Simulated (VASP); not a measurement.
# BaIrO3 (Pm-3m) in VASP: notebook

The runs below take BaIrO3 through single point, with PBEsol.

All numbers are computed with VASP 6.6.1; they aren't measurements. Logs are shortened: lines on timing, memory, paths and dates and some standing lists are left out, and cuts for length are marked.

**1. The cell of the first run**

Symmetry: Pm-3m, No. 221, cubic system. Conventional cell: a = 3.961 Å, b = 3.961 Å, c = 3.961 Å, α = 90.00°, β = 90.00°, γ = 90.00°. Ba (site symmetry m-3m) has 12 O at 2.80 Å and 8 Ir at 3.43 Å within 3.7 Å. Within 2.6 Å of Ir (site symmetry m-3m) lie 6 O at 1.98 Å. Within 2.6 Å of O (site symmetry 4/mmm) lie 2 Ir at 1.98 Å.

**2. Single point, PBEsol (12.43 Å³/atom)**

File INCAR:

```
PREC     = Accurate       # precision mode
ENCUT    = 600            # plane-wave cutoff, eV
EDIFF    = 1E-6           # SCF threshold, eV
ISMEAR   = 0              # smearing method
SIGMA    = 0.1            # smearing width, eV
LREAL    = F              # projectors in reciprocal space
LASPH    = T              # aspherical terms in the spheres
NELM     = 120            # most SCF steps
ALGO     = Normal         # electronic algorithm
ISIF     = 2              # what is computed and relaxed
LWAVE    = F              # write WAVECAR
LCHARG   = F              # write CHGCAR
GGA      = PS             # functional
NBANDS   = 30             # bands
GGA_COMPAT= F
```

File KPOINTS:

```
Automatic mesh
0
Gamma
  10 10 10
```

File POSCAR:

```
BaIrO3
1.0
    3.9608580077      0.0000000000      0.0000000000
    0.0000000000      3.9608580077      0.0000000000
    0.0000000000      0.0000000000      3.9608580077
Ba Ir O
1 1 3
Direct
    0.5000000000      0.5000000000      0.5000000000
    0.0000000000      0.0000000000      0.0000000000
    0.5000000000      0.0000000000      0.0000000000
    0.0000000000      0.5000000000      0.0000000000
    0.0000000000      0.0000000000      0.5000000000
```

Potentials or basis: VASP PAW PBE potentials, release 64 (Ba_sv, Ir_sv_GW, O).

On the command line:

```
$ cat potpaw_PBE.64/Ba_sv/POTCAR potpaw_PBE.64/Ir_sv_GW/POTCAR potpaw_PBE.64/O/POTCAR > POTCAR
$ mpirun -np 1 vasp_std > vasp.out
```

OUTCAR:

```text
PREC = Accurate
   ENCUT = 600
   EDIFF = 1E-6
   ISMEAR = 0
   LREAL = F
   LASPH = T
   NELM = 120
   ISIF = 2
   GGA = PS

 ion  position               nearest neighbor table
   1  0.500  0.500  0.500-   3 2.80   4 2.80   5 2.80   3 2.80   4 2.80   3 2.80   5 2.80   3 2.80
                             4 2.80   5 2.80   4 2.80   5 2.80   2 3.43   2 3.43   2 3.43   2 3.43
   2  0.000  0.000  0.000-   3 1.98   4 1.98   5 1.98   5 1.98   4 1.98   3 1.98   1 3.43   1 3.43
                             1 3.43   1 3.43   1 3.43   1 3.43   1 3.43   1 3.43
   3  0.500  0.000  0.000-   2 1.98   2 1.98   1 2.80   1 2.80   1 2.80   1 2.80
   4  0.000  0.500  0.000-   2 1.98   2 1.98   1 2.80   1 2.80   1 2.80   1 2.80
   5  0.000  0.000  0.500-   2 1.98   2 1.98   1 2.80   1 2.80   1 2.80   1 2.80

  LATTYP: Found a simple cubic cell.
 ALAT       =     3.9608580077

  Lattice vectors:

 A1 = (   3.9608580077,   0.0000000000,   0.0000000000)
 A2 = (   0.0000000000,   3.9608580077,   0.0000000000)
 A3 = (   0.0000000000,   0.0000000000,   3.9608580077)

Analysis of symmetry for initial positions (statically):
=====================================================================
 Subroutine PRICEL returns:
 Original cell was already a primitive cell.

 Routine SETGRP: Setting up the symmetry group for a
 simple cubic supercell.

 Subroutine GETGRP returns: Found 48 space group operations
 (whereof 48 operations were pure point group operations)
 out of a pool of 48 trial point group operations.

The static configuration has the point symmetry O_h .

Analysis of symmetry for dynamics (positions and initial velocities):
=====================================================================
 Subroutine PRICEL returns:
 Original cell was already a primitive cell.

 Routine SETGRP: Setting up the symmetry group for a
 simple cubic supercell.

 Subroutine GETGRP returns: Found 48 space group operations
 (whereof 48 operations were pure point group operations)
 out of a pool of 48 trial point group operations.

The dynamic configuration has the point symmetry O_h .

 Subroutine INISYM returns: Found 48 space group operations
 (whereof 48 operations are pure point group operations),
 and found     1 'primitive' translations

----------------------------------------------------------------------------------------

                                     Primitive cell

  volume of cell :      62.1395

  direct lattice vectors                    reciprocal lattice vectors
     3.960858008  0.000000000  0.000000000     0.252470550  0.000000000  0.000000000
     0.000000000  3.960858008  0.000000000     0.000000000  0.252470550  0.000000000
     0.000000000  0.000000000  3.960858008     0.000000000  0.000000000  0.252470550

  length of vectors
     3.960858008  3.960858008  3.960858008     0.252470550  0.252470550  0.252470550

  position of ions in fractional coordinates (direct lattice)
     0.500000000  0.500000000  0.500000000
     0.000000000  0.000000000  0.000000000
     0.500000000  0.000000000  0.000000000
     0.000000000  0.500000000  0.000000000
     0.000000000  0.000000000  0.500000000

  ion indices of the primitive-cell ions
   primitive index   ion index
                 1           1
                 2           2
                 3           3
                 4           4
                 5           5

----------------------------------------------------------------------------------------

 KPOINTS: Automatic mesh

Automatic generation of k-mesh.
 Grid dimensions read from file:
 generate k-points for:   10   10   10

 Generating k-lattice:

  Cartesian coordinates                     Fractional coordinates (reciprocal lattice)
     0.025247055  0.000000000  0.000000000     0.100000000  0.000000000  0.000000000
     0.000000000  0.025247055  0.000000000     0.000000000  0.100000000  0.000000000
     0.000000000  0.000000000  0.025247055     0.000000000  0.000000000  0.100000000

  Length of vectors
     0.025247055  0.025247055  0.025247055

  Shift w.r.t. Gamma in fractional coordinates (k-lattice)
     0.000000000  0.000000000  0.000000000

 Subroutine IBZKPT returns following result:
 ===========================================

 Found     56 irreducible k-points:

 Following reciprocal coordinates:
            Coordinates               Weight
  0.000000  0.000000  0.000000      1.000000
  0.100000  0.000000  0.000000      6.000000
  0.200000  0.000000  0.000000      6.000000
  0.300000  0.000000  0.000000      6.000000
  0.400000  0.000000  0.000000      6.000000
  0.500000  0.000000  0.000000      3.000000
[... 16 lines left out ...]
  0.200000  0.100000  0.100000     24.000000
  0.300000  0.100000  0.100000     24.000000
 [... further k-points ...]
   k-points           NKPTS =     56   k-points in BZ     NKDIM =     56   number of bands    NBANDS=     30
   number of dos      NEDOS =    301   number of ions     NIONS =      5
   total plane-waves  NPLWV =  32768
   dimension x,y,z NGX =    32 NGY =   32 NGZ =   32
   dimension x,y,z NGXF=    64 NGYF=   64 NGZF=   64
   ions per type =               1   1   3
   NGX,Y,Z   is equivalent  to a cutoff of  13.43, 13.43, 13.43 a.u.
   NGXF,Y,Z  is equivalent  to a cutoff of  26.86, 26.86, 26.86 a.u.
 SYSTEM =  unknown system
   PREC   = accura    normal or accurate (medium, high low for compatibility)
   ISTART =      0    job   : 0-new  1-cont  2-samecut
   ICHARG =      2    charge: 1-file 2-atom 10-const
   ISPIN  =      1    spin polarized calculation?
   LNONCOLLINEAR =      F non collinear calculations
   LSORBIT =      F    spin-orbit coupling
   LASPH  =      T    aspherical Exc in radial PAW
   ENCUT  =  600.0 eV  44.10 Ry    6.64 a.u.   7.91  7.91  7.91*2*pi/ulx,y,z
   NELM   =    120;   NELMIN=  2; NELMDL= -5     # of ELM steps
   EDIFF  = 0.1E-05   stopping-criterion for ELM
   LREAL  =      F    real-space projection
   EDIFFG = 0.1E-04   stopping-criterion for IOM
   NSW    =      0    number of steps for IOM
   IBRION =     -1    ionic relax: 0-MD 1-quasi-New 2-CG
   NFREE  =      0    steps in history (QN), initial steepest desc. (CG)
   ISIF   =      2    stress and relaxation
   ISYM   =      2    0-nonsym 1-usesym 2-fastsym
   POTIM  = 0.5000    time-step for ionic-motion
   TEBEG  =    0.0;   TEEND  =   0.0 temperature during run
   PSTRESS=    0.0 pullay stress
   NELECT =      45.0000    total number of electrons
   NUPDOWN=      -1.0000    fix difference up-down
   EMIN   =  10.00;   EMAX   =-10.00  energy-range for DOS
   EFERMI =   0.00;   METHOD = LEGACY
   ISMEAR =     0;   SIGMA  =   0.10  broadening in eV -4-tet -1-fermi 0-gaus
   EFERMI_NEDOS =   21; number of points for ismear=-14 and -15
   IALGO  =     38    algorithm
   IMIX   =      4    mixing-type and parameters
     AMIX     =   0.40;   BMIX     =  1.00
     AMIX_MAG =   1.60;   BMIX_MAG =  1.00
  volume/ion in A,a.u.               =      12.43        83.87
  Fermi-wavevector in a.u.,A,eV,Ry     =   1.470132  2.778147 29.406118  2.161289
  Thomas-Fermi vector in A             =   2.585426
   LORBIT       =      0    0 simple, 1 ext, 2 COOP (PROOUT), +10 PAW based schemes
   GGA     = PS    functional components
   LHFCALC =     F    Hartree Fock is set to
   AEXX    =    0.0000 exact exchange contribution
   IVDW    =     0    specifies the selected vdW correction
   LEPSILON=     F    determine dielectric tensor
   LRPA    =     F    only Hartree local field effects (RPA)
 non-spin polarized calculation
 Gauss-broadening in eV      SIGMA  =   0.10
  energy-cutoff  :      600.00
  volume of cell :       62.14
 maximum number of plane-waves:      2103
 NGX is ok and might be reduce to    32
   NGX = 15   NGY = 15   NGZ = 15

 number of electron      44.9999985 magnetization

 Free energy of the ion-electron system (eV)
  ---------------------------------------------------
  ext. energy  EPLUGINS =         0.00000000
  ---------------------------------------------------
  free energy    TOTEN  =       -35.89553698 eV

  energy without entropy =      -35.87640393  energy(sigma->0) =      -35.88597046

 E-fermi :   6.3315     XC(G=0): -12.1574

 val. band max:        6.3261445175   @ k =   0.5000   0.3000   0.1000
 cond. band min:       6.3455259846   @ k =   0.5000   0.3000   0.2000
 fundamental gap:      0.0193814672
 Fermi energy:         6.3315467036

 k-point     1 :       0.0000    0.0000    0.0000
  band No.  band energies     occupation
      1     -87.5189      2.00000
      2     -44.3028      2.00000
      3     -44.3028      2.00000
      4     -44.3028      2.00000
      5     -20.2050      2.00000
      6     -13.3554      2.00000
[... 22 lines left out ...]
     29      13.2361      0.00000
     30      13.2361      0.00000

 k-point     2 :       0.1000    0.0000    0.0000
  band No.  band energies     occupation
      1     -87.5186      2.00000
      2     -44.3035      2.00000
      3     -44.3026      2.00000
      4     -44.3026      2.00000
      5     -20.1901      2.00000
      6     -13.3562      2.00000
[... 22 lines left out ...]
     29      13.1793      0.00000
     30      13.3477      0.00000

 k-point     3 :       0.2000    0.0000    0.0000
  band No.  band energies     occupation
      1     -87.5184      2.00000
      2     -44.3059      2.00000
      3     -44.3024      2.00000
      4     -44.3024      2.00000
      5     -20.1505      2.00000
      6     -13.3910      2.00000
[... 22 lines left out ...]
     29      13.0334      0.00000
     30      13.6202      0.00000

 k-point     4 :       0.3000    0.0000    0.0000
  band No.  band energies     occupation
      1     -87.5184      2.00000
      2     -44.3090      2.00000
      3     -44.3022      2.00000
      4     -44.3022      2.00000
      5     -20.1004      2.00000
      6     -13.4785      2.00000
[... 22 lines left out ...]
     29      13.2700      0.00000
     30      13.9106      0.00000

 k-point     5 :       0.4000    0.0000    0.0000
  band No.  band energies     occupation
      1     -87.5185      2.00000
      2     -44.3114      2.00000
      3     -44.3021      2.00000
      4     -44.3021      2.00000
      5     -20.0589      2.00000
      6     -13.5682      2.00000
[... 22 lines left out ...]
     29      14.0985      0.00000
     30      14.0985      0.00000
[... 526 lines left out ...]
     29      14.5917      0.00000
     30      15.7166      0.00000

 k-point    22 :       0.1000    0.1000    0.1000
  band No.  band energies     occupation
      1     -87.5186      2.00000
      2     -44.3035      2.00000
      3     -44.3035      2.00000
      4     -44.3034      2.00000
      5     -20.1617      2.00000
      6     -13.3368      2.00000
[... 22 lines left out ...]
     29      13.3531      0.00000
     30      13.4474      0.00000

 k-point    23 :       0.2000    0.1000    0.1000
  band No.  band energies     occupation
      1     -87.5185      2.00000
      2     -44.3059      2.00000
      3     -44.3033      2.00000
      4     -44.3033      2.00000
      5     -20.1246      2.00000
      6     -13.3367      2.00000
[... 22 lines left out ...]
     29      13.3149      0.00000
     30      13.6529      0.00000

 k-point    24 :       0.3000    0.1000    0.1000
  band No.  band energies     occupation
      1     -87.5185      2.00000
      2     -44.3089      2.00000
      3     -44.3031      2.00000
      4     -44.3031      2.00000
      5     -20.0778      2.00000
      6     -13.3903      2.00000
[... 22 lines left out ...]
     29      13.3107      0.00000
     30      13.8232      0.00000

 [... further k-points ...]

------------------------ aborting loop because EDIFF is reached ----------------------------------------

  FORCE on cell =-STRESS in cart. coord.  units (eV):
  Direction    XX          YY          ZZ          XY          YZ          ZX
  --------------------------------------------------------------------------------------
  -------------------------------------------------------------------------------------
  Total        2.9461554      2.9461554      2.9461554     -0.0000000      0.0000000      0.0000000
  in kB       75.9623543     75.9623543     75.9623543     -0.0000000      0.0000000      0.0000000
  external PRESSURE =      75.9623543 kB  Pullay stress =       0.0000000 kB

 VOLUME and BASIS-vectors are now :
 -----------------------------------------------------------------------------
  energy-cutoff  :      600.00
  volume of cell :       62.14
      direct lattice vectors                 reciprocal lattice vectors
     3.960858008  0.000000000  0.000000000     0.252470550  0.000000000  0.000000000
     0.000000000  3.960858008  0.000000000     0.000000000  0.252470550  0.000000000
     0.000000000  0.000000000  3.960858008     0.000000000  0.000000000  0.252470550

 POSITION                                       TOTAL-FORCE (eV/Angst)
 -----------------------------------------------------------------------------------
      1.98043      1.98043      1.98043         0.000000      0.000000      0.000000
      0.00000      0.00000      0.00000         0.000000      0.000000      0.000000
      1.98043      0.00000      0.00000         0.000000      0.000000      0.000000
      0.00000      1.98043      0.00000         0.000000      0.000000      0.000000
      0.00000      0.00000      1.98043         0.000000      0.000000      0.000000
 -----------------------------------------------------------------------------------
    total drift:                                0.000000      0.000000     -0.000000

  FREE ENERGIE OF THE ION-ELECTRON SYSTEM (eV)
  ---------------------------------------------------
  free  energy   TOTEN  =       -35.8955369817 eV

  energy  without entropy=      -35.8764039325  energy(sigma->0) =      -35.88597046
```

Wall time 2.2 min (1 thread of AMD EPYC 7R43 (Zen 3), shared host); peak memory 0.24 GiB.

Results:

```yaml
Free_energy: -35.8955 eV
Pressure: 7.6 GPa
Band_gap_on_the_k_mesh: zero (an odd number of electrons rules out a gap without spin polarisation)
```

Caveat: the cell stands under pressure; the PAW data sets were made with another functional, which shifts forces and pressure a little; spin-orbit coupling is left out, which moves the levels of the heavy elements; an odd number of electrons without spin polarisation forces a metal; a magnetic or distorted state may lie lower.

[end of part 1 of 2]

The gap in the log of VASP goes by the Fermi energy; the results here count the filled bands.